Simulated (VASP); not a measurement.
# K3Zn (R-3m) in VASP: single point with PBE

Aim: the single point of K3Zn with PBE.

All numbers are computed with VASP 6.6.1; they aren't measurements. Logs are shortened: lines on timing, memory, paths and dates and some standing lists are left out, and cuts for length are marked.

## (1) The cell of the first run

It takes space group R-3m (No. 166, trigonal). Conventional cell: a = 9.127 Å, b = 9.127 Å, c = 9.355 Å, α = 90.00°, β = 90.00°, γ = 120.00°. K (site symmetry 2/m) is surrounded by 4 K at 4.08 Å and 2 Zn at 4.08 Å. Zn (site symmetry -3m) has 6 K at 4.08 Å as nearest neighbours.

The cell comes from a database or a generator and needn't be the stable form of this composition.

## (2) Single point, PBE (strained and moved within a subgroup)

Input file INCAR:

```
ALGO = Normal
EDIFF = 1E-6
ENCUT = 520
GGA = PE
ISIF = 2
ISMEAR = 0
LASPH = T
LCHARG = F
LREAL = F
LWAVE = F
NBANDS = 28
NELM = 100
PREC = Accurate
SIGMA = 0.1
```

Input file KPOINTS:

```
k-points
0
Gamma
  6 6 6
```

Input file POSCAR:

```
K3Zn
1.0
    6.1029231100     -0.3509242200     -0.3509242200
   -0.3509242200      6.1029231100     -0.3509242200
   -0.3509242200     -0.3509242200      6.1029231100
K Zn
3 1
Direct
    0.5000000000      0.0000000000      0.5000000000
    0.5000000000      0.5000000000      0.0000000000
    0.0000000000      0.5000000000      0.5000000000
    0.0000000000      0.0000000000      0.0000000000
```

Potentials or basis: VASP PAW PBE potentials, release 64 (K_sv, Zn).

Launch:

```bash
$ cat potpaw_PBE.64/K_sv/POTCAR potpaw_PBE.64/Zn/POTCAR > POTCAR
$ mpirun -np 1 vasp_std > vasp.out
```

OUTCAR:

```text
EDIFF = 1E-6
   ENCUT = 520
   GGA = PE
   ISIF = 2
   ISMEAR = 0
   LASPH = T
   LREAL = F
   NELM = 100
   PREC = Accurate

 ion  position               nearest neighbor table
   1  0.500  0.000  0.500-
   2  0.500  0.500  0.000-
   3  0.000  0.500  0.500-
   4  0.000  0.000  0.000-

  LATTYP: Found a trigonal (rhomboedric) cell.
 ALAT       =     6.1230683569
 COS(alpha) =    -0.1109618857

  Lattice vectors:

 A1 = (   6.1029231100,  -0.3509242200,  -0.3509242200)
 A2 = (  -0.3509242200,   6.1029231100,  -0.3509242200)
 A3 = (  -0.3509242200,  -0.3509242200,   6.1029231100)

Analysis of symmetry for initial positions (statically):
=====================================================================
 Subroutine PRICEL returns:
 Original cell was already a primitive cell.

 Routine SETGRP: Setting up the symmetry group for a
 trigonal (rhombohedral) supercell.

 Subroutine GETGRP returns: Found 12 space group operations
 (whereof 12 operations were pure point group operations)
 out of a pool of 12 trial point group operations.

The static configuration has the point symmetry D_3d.

Analysis of symmetry for dynamics (positions and initial velocities):
=====================================================================
 Subroutine PRICEL returns:
 Original cell was already a primitive cell.

 Routine SETGRP: Setting up the symmetry group for a
 trigonal (rhombohedral) supercell.

 Subroutine GETGRP returns: Found 12 space group operations
 (whereof 12 operations were pure point group operations)
 out of a pool of 12 trial point group operations.

The dynamic configuration has the point symmetry D_3d.

 Subroutine INISYM returns: Found 12 space group operations
 (whereof 12 operations are pure point group operations),
 and found     1 'primitive' translations

----------------------------------------------------------------------------------------

                                     Primitive cell

  volume of cell :     224.9663

  direct lattice vectors                    reciprocal lattice vectors
     6.102923110 -0.350924220 -0.350924220     0.165013670  0.010067334  0.010067334
    -0.350924220  6.102923110 -0.350924220     0.010067334  0.165013670  0.010067334
    -0.350924220 -0.350924220  6.102923110     0.010067334  0.010067334  0.165013670

[... 86 lines left out ...]
   NELM   =    100;   NELMIN=  2; NELMDL= -5     # of ELM steps
   EDIFF  = 0.1E-05   stopping-criterion for ELM
   LREAL  =      F    real-space projection
   EDIFFG = 0.1E-04   stopping-criterion for IOM
   NSW    =      0    number of steps for IOM
   IBRION =     -1    ionic relax: 0-MD 1-quasi-New 2-CG
   NFREE  =      0    steps in history (QN), initial steepest desc. (CG)
   ISIF   =      2    stress and relaxation
   ISYM   =      2    0-nonsym 1-usesym 2-fastsym
   POTIM  = 0.5000    time-step for ionic-motion
   TEBEG  =    0.0;   TEEND  =   0.0 temperature during run
   PSTRESS=    0.0 pullay stress
   NELECT =      39.0000    total number of electrons
   NUPDOWN=      -1.0000    fix difference up-down
   EMIN   =  10.00;   EMAX   =-10.00  energy-range for DOS
   EFERMI =   0.00;   METHOD = LEGACY
   ISMEAR =     0;   SIGMA  =   0.10  broadening in eV -4-tet -1-fermi 0-gaus
   EFERMI_NEDOS =   21; number of points for ismear=-14 and -15
   IALGO  =     38    algorithm
   IMIX   =      4    mixing-type and parameters
     AMIX     =   0.40;   BMIX     =  1.00
     AMIX_MAG =   1.60;   BMIX_MAG =  1.00
  volume/ion in A,a.u.               =      56.24       379.54
  Fermi-wavevector in a.u.,A,eV,Ry     =   0.912831  1.725001 11.337203  0.833261
  Thomas-Fermi vector in A             =   2.037273
   LORBIT       =      0    0 simple, 1 ext, 2 COOP (PROOUT), +10 PAW based schemes
   GGA     = PE    functional components
   LHFCALC =     F    Hartree Fock is set to
   AEXX    =    0.0000 exact exchange contribution
   IVDW    =     0    specifies the selected vdW correction
   LEPSILON=     F    determine dielectric tensor
   LRPA    =     F    only Hartree local field effects (RPA)
 non-spin polarized calculation
 Gauss-broadening in eV      SIGMA  =   0.10
  energy-cutoff  :      520.00
  volume of cell :      224.97
 maximum number of plane-waves:      6083
 NGX is ok and might be reduce to    48
   NGX = 23   NGY = 23   NGZ = 23

 number of electron      39.0000021 magnetization

 Free energy of the ion-electron system (eV)
  ---------------------------------------------------
  ext. energy  EPLUGINS =         0.00000000
  ---------------------------------------------------
  free energy    TOTEN  =        -3.57756347 eV

  energy without entropy =       -3.56427501  energy(sigma->0) =       -3.57091924

 E-fermi :   0.1232     XC(G=0):  -6.2624

 val. band max:        0.1230063175   @ k =   0.5000   0.3333   0.3333
 cond. band min:       0.1647327082   @ k =  -0.3333   0.3333   0.3333
 fundamental gap:      0.0417263907
 Fermi energy:         0.1232228959

 k-point     1 :       0.0000    0.0000    0.0000
  band No.  band energies     occupation
      1     -32.0001      2.00000
      2     -31.9847      2.00000
      3     -31.9847      2.00000
      4     -15.5821      2.00000
      5     -15.5821      2.00000
      6     -15.5014      2.00000
[... 733 lines left out ...]
     27       3.4528      0.00000
     28       3.7472      0.00000

 [... further k-points ...]

------------------------ aborting loop because EDIFF is reached ----------------------------------------

  FORCE on cell =-STRESS in cart. coord.  units (eV):
  Direction    XX          YY          ZZ          XY          YZ          ZX
  --------------------------------------------------------------------------------------
  -------------------------------------------------------------------------------------
  Total       -0.3705969     -0.3705969     -0.3705969      0.3664302      0.3664302      0.3664302
  in kB       -2.6393366     -2.6393366     -2.6393366      2.6096621      2.6096621      2.6096621
  external PRESSURE =      -2.6393366 kB  Pullay stress =       0.0000000 kB

 VOLUME and BASIS-vectors are now :
 -----------------------------------------------------------------------------
  energy-cutoff  :      520.00
  volume of cell :      224.97
      direct lattice vectors                 reciprocal lattice vectors
     6.102923110 -0.350924220 -0.350924220     0.165013670  0.010067334  0.010067334
    -0.350924220  6.102923110 -0.350924220     0.010067334  0.165013670  0.010067334
    -0.350924220 -0.350924220  6.102923110     0.010067334  0.010067334  0.165013670

 POSITION                                       TOTAL-FORCE (eV/Angst)
 -----------------------------------------------------------------------------------
      2.87600     -0.35092      2.87600        -0.000000      0.000000      0.000000
      2.87600      2.87600     -0.35092         0.000000     -0.000000     -0.000000
     -0.35092      2.87600      2.87600         0.000000      0.000000      0.000000
      0.00000      0.00000      0.00000        -0.000000     -0.000000     -0.000000
 -----------------------------------------------------------------------------------
    total drift:                                0.000000      0.000000     -0.000000

  FREE ENERGIE OF THE ION-ELECTRON SYSTEM (eV)
  ---------------------------------------------------
  free  energy   TOTEN  =        -3.5775634734 eV

  energy  without entropy=       -3.5642750105  energy(sigma->0) =       -3.57091924
```

OSZICAR:

```text
N       E                     dE             d eps       ncg     rms          rms(c)
DAV:   1     0.285416372069E+03    0.28542E+03   -0.16774E+04  1792   0.119E+03
DAV:   2     0.231049478495E+02   -0.26231E+03   -0.25661E+03  1844   0.340E+02
DAV:   3    -0.250146419966E+01   -0.25606E+02   -0.25475E+02  2772   0.907E+01
DAV:   4    -0.352612362743E+01   -0.10247E+01   -0.10201E+01  2396   0.166E+01
DAV:   5    -0.358800909268E+01   -0.61885E-01   -0.61870E-01  2884   0.291E+00    0.344E+00
DAV:   6    -0.357672122613E+01    0.11288E-01   -0.75367E-02  2116   0.184E+00    0.218E+00
DAV:   7    -0.357678083492E+01   -0.59609E-04   -0.21851E-02  2668   0.689E-01    0.491E-01
DAV:   8    -0.357740532314E+01   -0.62449E-03   -0.29818E-03  2408   0.309E-01    0.116E-01
DAV:   9    -0.357751356010E+01   -0.10824E-03   -0.45987E-04  2268   0.123E-01    0.327E-02
DAV:  10    -0.357756404769E+01   -0.50488E-04   -0.93864E-05  2336   0.446E-02    0.151E-02
DAV:  11    -0.357756347337E+01    0.57432E-06   -0.61726E-06  2304   0.125E-02
   1 F= -.35775635E+01 E0= -.35709192E+01  d E =-.132885E-01
```

stdout:

```text
POSCAR found type information on POSCAR K Zn
 POSCAR found :  2 types and       4 ions
 scaLAPACK will be used
 LDA part: xc-table for (Slater+PW92), standard interpolation
 POSCAR, INCAR and KPOINTS ok, starting setup
 FFT: planning ... GRIDC
 FFT: planning ... GRID_SOFT
 FFT: planning ... GRID
 WAVECAR not read
 entering main loop
```

It took 2.5 min on 1 thread of AMD EPYC 7R43 (Zen 3), shared host; peak memory 0.38 GiB.

What came out:

- Free energy: -3.5776 eV
- Pressure: -0.3 GPa
- Band gap on the k mesh: none (metal or under the smearing width)
